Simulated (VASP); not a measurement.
EuMg2Sb2: single point with PBE+U

Crystal: EuMg2Sb2.

```
Eu Sb Mg
1.0
     4.69500    0.00000    0.00000
    -2.34750    4.06599    0.00000
     0.00000    0.00000    7.72400
Eu Sb Mg
1 2 2
Direct
  0.00000 0.00000 0.00000
  0.33333 0.66667 0.25290
  0.66667 0.33333 0.74710
  0.66667 0.33333 0.36920
  0.33333 0.66667 0.63080
```

- Program: VASP 6.6.1
- Task: single point
- Functional: PBE
- Potentials or basis: VASP PAW PBE potentials, release 64 (Eu, Sb, Mg)
- Cutoff: 520 eV
- k mesh: 5 × 5 × 3
- Occupations: fermi-dirac, width 0.05 eV
- Spin: collinear spin, ferromagnetic start
- Starting moments: [8.5, 0.0, 0.0, 0.0, 0.0] μB
- Hubbard terms: Eu f U = 4 eV
- Further INCAR settings: ALGO = Fast; EDIFF = 1e-07

```yaml
Pressure: 1.0 GPa
Largest_force: 0.053 eV/Å
Band_gap_on_the_k_mesh: 0.43 eV, indirect (least direct gap 1.05 eV)
Net_moment: 7.00 μB per cell
Site_moments: Eu +6.72; Sb -0.02; Mg -0.00 μB
Valence_electrons_inside_the_program's_atomic_spheres: Eu 14.85; Sb 2.56; Mg 0.33
```

Forces in eV/Å, atoms in the order of the input:
```
Eu   0.000  0.000  0.000
Sb   0.000  0.000 -0.053
Sb   0.000  0.000  0.053
Mg   0.000  0.000  0.048
Mg   0.000  0.000 -0.048
```

Stress tensor (GPa, compression positive):
```
1.14 0.00 0.00
0.00 1.14 0.00
0.00 0.00 0.74
```

Levels at points of the mesh, in eV from the valence-band top:
Spin up:
| k point | band 16 | band 17 | band 18 | band 19 | band 20 | band 21 | band 22 | band 23 |
| --- | --- | --- | --- | --- | --- | --- | --- | --- |
| (0.00, 0.00, 0.00) | -0.70 | -0.04 | -0.04 | 0.00 | 1.27 | 1.30 | 1.72 | 2.01 |
Spin down:
```tsv
k point	band 8	band 9	band 10	band 11	band 12	band 13	band 14	band 15	band 16	band 17
(0.00, 0.00, 0.00)	-1.47	-1.47	-0.42	-0.42	-0.32	1.19	1.46	2.14	2.51	2.51
```

Eigenvalues of the final occupation matrices:
```tsv
site	spin	trace	eigenvalues
site 1 f	1	6.81	0.97 0.97 0.97 0.97 0.97 0.97 0.98
site 1 f	2	0.01	0.00 0.00 0.00 0.00 0.00 0.00 0.00
```

Wall time 5 min on 1 thread of AMD EPYC 9R45 (Zen 5), on a shared host, peak memory 0.36 GiB.

The gap isn't set beside the measured one, since this odd mesh misses points on the zone boundary.

Caveat: spin-orbit coupling is left out, which moves the levels of the heavy elements; an odd mesh through Γ misses points on the zone boundary, where band edges often lie; a cell with one magnetic atom can't hold antiferromagnetic order, which such compounds often take. The state reached can hang on the start; a lower one may exist.
